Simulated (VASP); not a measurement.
# BaWO4 (I4_1/a) in VASP: further runs

BaWO4 is run at these levels: PBEsol; tasks: single point.

All numbers are computed with VASP 6.6.1; they aren't measurements. Logs are shortened: lines on timing, memory, paths and dates and some standing lists are left out, and cuts for length are marked.

## 1. The cell of the first run

The structure is tetragonal, space group I4_1/a (No. 88). Conventional cell: a = 5.519 Å, b = 5.519 Å, c = 12.175 Å, α = 90.00°, β = 90.00°, γ = 90.00°. Ba (site symmetry -4) has 8 O at 2.65 to 2.69 Å within 3.5 Å. W (site symmetry -4) has 4 O at 1.78 Å within 2.4 Å. O (site symmetry 1) has 1 W at 1.78 Å within 2.4 Å.

## 2. Single point, PBEsol (15.45 Å³/atom)

INCAR

```
SYSTEM = BaWO4
  PREC = Accurate
  ENCUT = 520
  EDIFF = 1E-6
  ISMEAR = 0
  SIGMA = 0.02
  LREAL = .FALSE.
  LASPH = .TRUE.
  NELM = 100
  ALGO = Normal
  ISIF = 2
  LWAVE = .FALSE.
  LCHARG = .TRUE.
  GGA = PS
  LELF = .TRUE.
  LVHAR = .TRUE.
  NBANDS = 60
```

KPOINTS

```
Automatic mesh
0
G
  6 6 6
  0 0 0
```

POSCAR

```
BaWO4
1.0
   -2.7596877000      2.7596877000      6.0872874260
    2.7596877000     -2.7596877000      6.0872874260
    2.7596877000      2.7596877000     -6.0872874260
Ba W O
2 2 8
Direct
    0.2500000000      0.7500000000      0.5000000000
    0.5000000000      0.5000000000      0.0000000000
    0.7500000000      0.2500000000      0.5000000000
    0.0000000000      0.0000000000      0.0000000000
    0.1465199543      0.0568610355      0.3675387574
    0.6893222781      0.7789811969      0.6324612426
    0.0606777219      0.4710188031      0.8675387574
    0.5289811969      0.3965199543      0.5896589188
    0.2210188031      0.8534800457      0.9103410812
    0.9431389645      0.3106777219      0.0896589188
    0.8068610355      0.9393222781      0.4103410812
    0.6034800457      0.1931389645      0.1324612426
```

Potentials or basis: VASP PAW PBE potentials, release 64 (Ba_sv, W_sv, O).

On the command line:

```
$ cat potpaw_PBE.64/Ba_sv/POTCAR potpaw_PBE.64/W_sv/POTCAR potpaw_PBE.64/O/POTCAR > POTCAR
$ mpirun -np 1 vasp_std > vasp.out
```

OUTCAR:

```text
SYSTEM = BaWO4
   PREC = Accurate
   ENCUT = 520
   EDIFF = 1E-6
   ISMEAR = 0
   LREAL = .FALSE.
   LASPH = .TRUE.
   NELM = 100
   ISIF = 2
   GGA = PS

 ion  position               nearest neighbor table
   1  0.250  0.750  0.500-   6 2.65  10 2.65   9 2.65   5 2.65   8 2.69  11 2.69   7 2.69  12 2.69
                             3 3.90   3 3.90   3 3.90   3 3.90   2 4.11   4 4.11   2 4.11   4 4.11
   2  0.500  0.500  0.000-   7 2.65  11 2.65   8 2.65  12 2.65  10 2.69   6 2.69   9 2.69   5 2.69
                             4 3.90   4 3.90   4 3.90   4 3.90   1 4.11   3 4.11   1 4.11   3 4.11
   3  0.750  0.250  0.500-   7 1.78   8 1.78  11 1.78  12 1.78   1 3.90   1 3.90   1 3.90   1 3.90
                             2 4.11   2 4.11   2 4.11   2 4.11
   4  0.000  0.000  0.000-   5 1.78   6 1.78   9 1.78  10 1.78   2 3.90   2 3.90   2 3.90   2 3.90
                             1 4.11   1 4.11   1 4.11   1 4.11
   5  0.147  0.057  0.368-   4 1.78   1 2.65   2 2.69
   6  0.689  0.779  0.632-   4 1.78   1 2.65   2 2.69
   7  0.061  0.471  0.868-   3 1.78   2 2.65   1 2.69
   8  0.529  0.397  0.590-   3 1.78   2 2.65   1 2.69
   9  0.221  0.853  0.910-   4 1.78   1 2.65   2 2.69
  10  0.943  0.311  0.090-   4 1.78   1 2.65   2 2.69
  11  0.807  0.939  0.410-   3 1.78   2 2.65   1 2.69
  12  0.603  0.193  0.132-   3 1.78   2 2.65   1 2.69

  LATTYP: Found a body centered tetragonal cell.
 ALAT       =     5.5193754000
 C/A-ratio  =     2.2057885122

  Lattice vectors:

 A1 = (  -2.7596877000,   2.7596877000,   6.0872874260)
 A2 = (   2.7596877000,  -2.7596877000,   6.0872874260)
 A3 = (   2.7596877000,   2.7596877000,  -6.0872874260)

Analysis of symmetry for initial positions (statically):
=====================================================================
 Subroutine PRICEL returns:
 Original cell was already a primitive cell.

 Routine SETGRP: Setting up the symmetry group for a
 body centered tetragonal supercell.

 Subroutine GETGRP returns: Found  8 space group operations
 (whereof  4 operations were pure point group operations)
 out of a pool of 16 trial point group operations.

The static configuration has the point symmetry S_4 .
 The point group associated with its full space group is C_4h.

Analysis of symmetry for dynamics (positions and initial velocities):
=====================================================================
 Subroutine PRICEL returns:
 Original cell was already a primitive cell.

 Routine SETGRP: Setting up the symmetry group for a
 body centered tetragonal supercell.

 Subroutine GETGRP returns: Found  8 space group operations
 (whereof  4 operations were pure point group operations)
 out of a pool of 16 trial point group operations.

The dynamic configuration has the point symmetry S_4 .
 The point group associated with its full space group is C_4h.

 Subroutine INISYM returns: Found  8 space group operations
 (whereof  4 operations are pure point group operations),
 and found     1 'primitive' translations

----------------------------------------------------------------------------------------

                                     Primitive cell

  volume of cell :     185.4401

  direct lattice vectors                    reciprocal lattice vectors
    -2.759687700  2.759687700  6.087287426     0.000000000  0.181179921  0.082138392
     2.759687700 -2.759687700  6.087287426     0.181179921  0.000000000  0.082138392
     2.759687700  2.759687700 -6.087287426     0.181179921  0.181179921  0.000000000

  length of vectors
     7.230962634  7.230962634  7.230962634     0.198929332  0.198929332  0.256227102

  position of ions in fractional coordinates (direct lattice)
     0.250000000  0.750000000  0.500000000
     0.500000000  0.500000000  0.000000000
     0.750000000  0.250000000  0.500000000
     0.000000000  0.000000000  0.000000000
     0.146519954  0.056861035  0.367538757
     0.689322278  0.778981197  0.632461243
     0.060677722  0.471018803  0.867538757
     0.528981197  0.396519954  0.589658919
     0.221018803  0.853480046  0.910341081
     0.943138965  0.310677722  0.089658919
     0.806861035  0.939322278  0.410341081
     0.603480046  0.193138965  0.132461243

  ion indices of the primitive-cell ions
   primitive index   ion index
                 1           1
                 2           2
                 3           3
                 4           4
                 5           5
                 6           6
                 7           7
                 8           8
                 9           9
                10          10
                11          11
                12          12

----------------------------------------------------------------------------------------

 KPOINTS: Automatic mesh

Automatic generation of k-mesh.
 Grid dimensions read from file:
 generate k-points for:    6    6    6

 Generating k-lattice:

  Cartesian coordinates                     Fractional coordinates (reciprocal lattice)
     0.000000000  0.030196654  0.013689732     0.166666667  0.000000000 -0.000000000
     0.030196654  0.000000000  0.013689732     0.000000000  0.166666667 -0.000000000
     0.030196654  0.030196654  0.000000000     0.000000000  0.000000000  0.166666667

  Length of vectors
     0.033154889  0.033154889  0.042704517

  Shift w.r.t. Gamma in fractional coordinates (k-lattice)
     0.000000000  0.000000000  0.000000000

 Subroutine IBZKPT returns following result:
 ===========================================

 Found     36 irreducible k-points:

 Following reciprocal coordinates:
            Coordinates               Weight
  0.000000  0.000000  0.000000      1.000000
  0.166667  0.000000 -0.000000      8.000000
  0.333333  0.000000 -0.000000      8.000000
  0.500000  0.000000 -0.000000      4.000000
  0.166667  0.166667  0.000000      8.000000
  0.333333  0.166667  0.000000      8.000000
[... 16 lines left out ...]
  0.333333 -0.333333  0.166667      4.000000
 -0.166667  0.333333  0.166667      8.000000
 [... further k-points ...]
   k-points           NKPTS =     36   k-points in BZ     NKDIM =     36   number of bands    NBANDS=     60
   number of dos      NEDOS =    301   number of ions     NIONS =     12
   total plane-waves  NPLWV = 157464
   dimension x,y,z NGX =    54 NGY =   54 NGZ =   54
   dimension x,y,z NGXF=   108 NGYF=  108 NGZF=  108
   ions per type =               2   2   8
   NGX,Y,Z   is equivalent  to a cutoff of  12.42, 12.42, 12.42 a.u.
   NGXF,Y,Z  is equivalent  to a cutoff of  24.83, 24.83, 24.83 a.u.
 SYSTEM =  BaWO4
   PREC   = accura    normal or accurate (medium, high low for compatibility)
   ISTART =      0    job   : 0-new  1-cont  2-samecut
   ICHARG =      2    charge: 1-file 2-atom 10-const
   ISPIN  =      1    spin polarized calculation?
   LNONCOLLINEAR =      F non collinear calculations
   LSORBIT =      F    spin-orbit coupling
   LASPH  =      T    aspherical Exc in radial PAW
   ENCUT  =  520.0 eV  38.22 Ry    6.18 a.u.  13.44 13.44 13.44*2*pi/ulx,y,z
   NELM   =    100;   NELMIN=  2; NELMDL= -5     # of ELM steps
   EDIFF  = 0.1E-05   stopping-criterion for ELM
   LREAL  =      F    real-space projection
   EDIFFG = 0.1E-04   stopping-criterion for IOM
   NSW    =      0    number of steps for IOM
   IBRION =     -1    ionic relax: 0-MD 1-quasi-New 2-CG
   NFREE  =      0    steps in history (QN), initial steepest desc. (CG)
   ISIF   =      2    stress and relaxation
   ISYM   =      2    0-nonsym 1-usesym 2-fastsym
   POTIM  = 0.5000    time-step for ionic-motion
   TEBEG  =    0.0;   TEEND  =   0.0 temperature during run
   PSTRESS=    0.0 pullay stress
   NELECT =      96.0000    total number of electrons
   NUPDOWN=      -1.0000    fix difference up-down
   EMIN   =  10.00;   EMAX   =-10.00  energy-range for DOS
   EFERMI =   0.00;   METHOD = LEGACY
   ISMEAR =     0;   SIGMA  =   0.02  broadening in eV -4-tet -1-fermi 0-gaus
   EFERMI_NEDOS =   21; number of points for ismear=-14 and -15
   IALGO  =     38    algorithm
   IMIX   =      4    mixing-type and parameters
     AMIX     =   0.40;   BMIX     =  1.00
     AMIX_MAG =   1.60;   BMIX_MAG =  1.00
  volume/ion in A,a.u.               =      15.45       104.28
  Fermi-wavevector in a.u.,A,eV,Ry     =   1.314510  2.484064 23.510017  1.727938
  Thomas-Fermi vector in A             =   2.444758
   LORBIT       =      0    0 simple, 1 ext, 2 COOP (PROOUT), +10 PAW based schemes
   GGA     = PS    functional components
   LHFCALC =     F    Hartree Fock is set to
   AEXX    =    0.0000 exact exchange contribution
   IVDW    =     0    specifies the selected vdW correction
   LEPSILON=     F    determine dielectric tensor
   LRPA    =     F    only Hartree local field effects (RPA)
 non-spin polarized calculation
 Gauss-broadening in eV      SIGMA  =   0.02
  energy-cutoff  :      520.00
  volume of cell :      185.44
 maximum number of plane-waves:      5014
 NGX is ok and might be reduce to    54
   NGX = 27   NGY = 27   NGZ = 27

 number of electron      96.0000003 magnetization

 Free energy of the ion-electron system (eV)
  ---------------------------------------------------
  ext. energy  EPLUGINS =         0.00000000
  ---------------------------------------------------
  free energy    TOTEN  =      -104.86494015 eV

  energy without entropy =     -104.86494015  energy(sigma->0) =     -104.86494015

 E-fermi :   1.3980     XC(G=0): -10.2832

 val. band max:        1.1564830896   @ k =   0.0000   0.0000   0.0000
 cond. band min:       5.8131704608   @ k =   0.5000   0.5000   0.5000
 fundamental gap:      4.6566873713
 Fermi energy:         1.3979838140

 k-point     1 :       0.0000    0.0000    0.0000
  band No.  band energies     occupation
      1     -72.0074      2.00000
      2     -72.0071      2.00000
      3     -36.4796      2.00000
      4     -36.4796      2.00000
      5     -36.4765      2.00000
      6     -36.4765      2.00000
[... 1501 lines left out ...]
     59       8.6636      0.00000
     60       8.7737      0.00000

 [... further k-points ...]

------------------------ aborting loop because EDIFF is reached ----------------------------------------

  FORCE on cell =-STRESS in cart. coord.  units (eV):
  Direction    XX          YY          ZZ          XY          YZ          ZX
  --------------------------------------------------------------------------------------
  -------------------------------------------------------------------------------------
  Total        8.1764874      8.1764874      8.1112544      0.0000001     -0.0000000      0.0000000
  in kB       70.6437389     70.6437389     70.0801350      0.0000005     -0.0000000      0.0000000
  external PRESSURE =      70.4558710 kB  Pullay stress =       0.0000000 kB

 VOLUME and BASIS-vectors are now :
 -----------------------------------------------------------------------------
  energy-cutoff  :      520.00
  volume of cell :      185.44
      direct lattice vectors                 reciprocal lattice vectors
    -2.759687700  2.759687700  6.087287426     0.000000000  0.181179921  0.082138392
     2.759687700 -2.759687700  6.087287426     0.181179921  0.000000000  0.082138392
     2.759687700  2.759687700 -6.087287426     0.181179921  0.181179921  0.000000000

 POSITION                                       TOTAL-FORCE (eV/Angst)
 -----------------------------------------------------------------------------------
      2.75969      0.00000      3.04364         0.000000      0.000000      0.000000
      0.00000      0.00000      6.08729         0.000000     -0.000000      0.000000
      0.00000      2.75969      3.04364         0.000000      0.000000      0.000000
      0.00000      0.00000      0.00000         0.000000     -0.000000      0.000000
      0.76686      1.26172     -0.99928         0.155802      0.227279     -0.202038
      1.99283      1.49796      5.08801        -0.155802     -0.227279     -0.202038
      3.52655      1.26172     -2.04437         0.155802      0.227279      0.202038
      1.26172      1.99283      2.04437         0.227279     -0.155802     -0.202038
      4.25765      0.76686      0.99928        -0.227279      0.155802      0.202038
     -1.49796      1.99283      7.08656         0.227279     -0.155802      0.202038
      1.49796      0.76686      8.13166        -0.227279      0.155802     -0.202038
     -0.76686      1.49796      4.04292        -0.155802     -0.227279      0.202038
 -----------------------------------------------------------------------------------
    total drift:                               -0.000000      0.000000     -0.000000

  FREE ENERGIE OF THE ION-ELECTRON SYSTEM (eV)
  ---------------------------------------------------
  free  energy   TOTEN  =      -104.8649401514 eV

  energy  without entropy=     -104.8649401514  energy(sigma->0) =     -104.86494015
```

Wall time 26 min (1 thread of AMD EPYC, shared host); peak memory 0.57 GiB.

Results:

```
Free energy            : -104.8649 eV
Pressure               : 7.0 GPa
Largest force          : 0.342 eV/Å
Band gap on the k mesh : 4.66 eV (least direct gap 4.74 eV)
```

Forces on the atoms (eV/Å):
```
Ba   0.000  0.000  0.000
Ba   0.000  0.000  0.000
W    0.000  0.000  0.000
W    0.000  0.000  0.000
O    0.156  0.227 -0.202
O   -0.156 -0.227 -0.202
O    0.156  0.227  0.202
O    0.227 -0.156 -0.202
O   -0.227  0.156  0.202
O    0.227 -0.156  0.202
O   -0.227  0.156 -0.202
O   -0.156 -0.227  0.202
```

Caveat: the cell stands under pressure; the PAW data sets were made with another functional, which shifts forces and pressure a little; spin-orbit coupling is left out, which moves the levels of the heavy elements. A k mesh can miss the band edges.

## 3. Single point, PBEsol (14.47 Å³/atom)

This run uses another cell than the first one, of 14.47 Å³/atom.

INCAR

```
PREC = Accurate ; ENCUT = 520
EDIFF = 1E-6 ; ISMEAR = 0
SIGMA = 0.02 ; LREAL = F
LASPH = T ; NELM = 80
ALGO = Normal ; ISIF = 2
LWAVE = F ; LCHARG = F
GGA = PS ; NBANDS = 60
```

KPOINTS

```
regular mesh
0
Gamma
  6 6 6
```

POSCAR

```
BaWO4
1.0
   -2.7230103173      2.7230103173      5.8532884839
    2.7230103173     -2.7230103173      5.8532884839
    2.7230103173      2.7230103173     -5.8532884839
Ba W O
2 2 8
Direct
    0.2500000000      0.7500000000      0.5000000000
    0.5000000000      0.5000000000      0.0000000000
    0.7500000000      0.2500000000      0.5000000000
    0.0000000000      0.0000000000      0.0000000000
    0.1383487970      0.0660930443      0.3752128960
    0.6908801483      0.7631359010      0.6247871040
    0.0591198517      0.4868640990      0.8752128960
    0.5131359010      0.3883487970      0.5722557527
    0.2368640990      0.8616512030      0.9277442473
    0.9339069557      0.3091198517      0.0722557527
    0.8160930443      0.9408801483      0.4277442473
    0.6116512030      0.1839069557      0.1247871040
```

Potentials or basis: VASP PAW PBE potentials, release 64 (Ba_sv, W_sv, O).

On the command line:

```
$ cat potpaw_PBE.64/Ba_sv/POTCAR potpaw_PBE.64/W_sv/POTCAR potpaw_PBE.64/O/POTCAR > POTCAR
$ mpirun -np 1 vasp_std > vasp.out
```

Run time: 18 min. Hardware: 1 thread of Intel Xeon 8259CL, shared host; peak memory 0.6 GiB.

The run converged. Its results:

- Free energy: -104.2102 eV
- Pressure: 13.5 GPa
- Largest force: 0.319 eV/Å
- Band gap on the k mesh: 4.61 eV (least direct gap 4.65 eV)

Forces on the atoms (eV/Å):
```
Ba   0.000  0.000  0.000
Ba   0.000  0.000  0.000
W    0.000  0.000  0.000
W    0.000  0.000  0.000
O    0.171  0.190 -0.191
O   -0.171 -0.190 -0.191
O    0.171  0.190  0.191
O    0.190 -0.171 -0.191
O   -0.190  0.171  0.191
O    0.190 -0.171  0.191
O   -0.190  0.171 -0.191
O   -0.171 -0.190  0.191
```

Levels at points of the mesh, in eV from the valence-band top:
```tsv
k point	band 46	band 47	band 48	band 49	band 50	band 51
(0.00, 0.00, 0.00)	-0.45	0.00	0.00	4.74	4.88	5.21
(0.50, 0.00, 0.00)	-0.41	-0.14	-0.05	4.88	4.99	5.10
(0.50, 0.50, 0.00)	-0.35	-0.28	-0.28	4.77	4.77	5.14
(0.50, 0.50, 0.50)	-0.34	-0.05	-0.05	4.61	4.61	5.00
```

Caveat: the cell stands under pressure; the PAW data sets were made with another functional, which shifts forces and pressure a little; spin-orbit coupling is left out, which moves the levels of the heavy elements.

(Continued in part 2 of 2.)
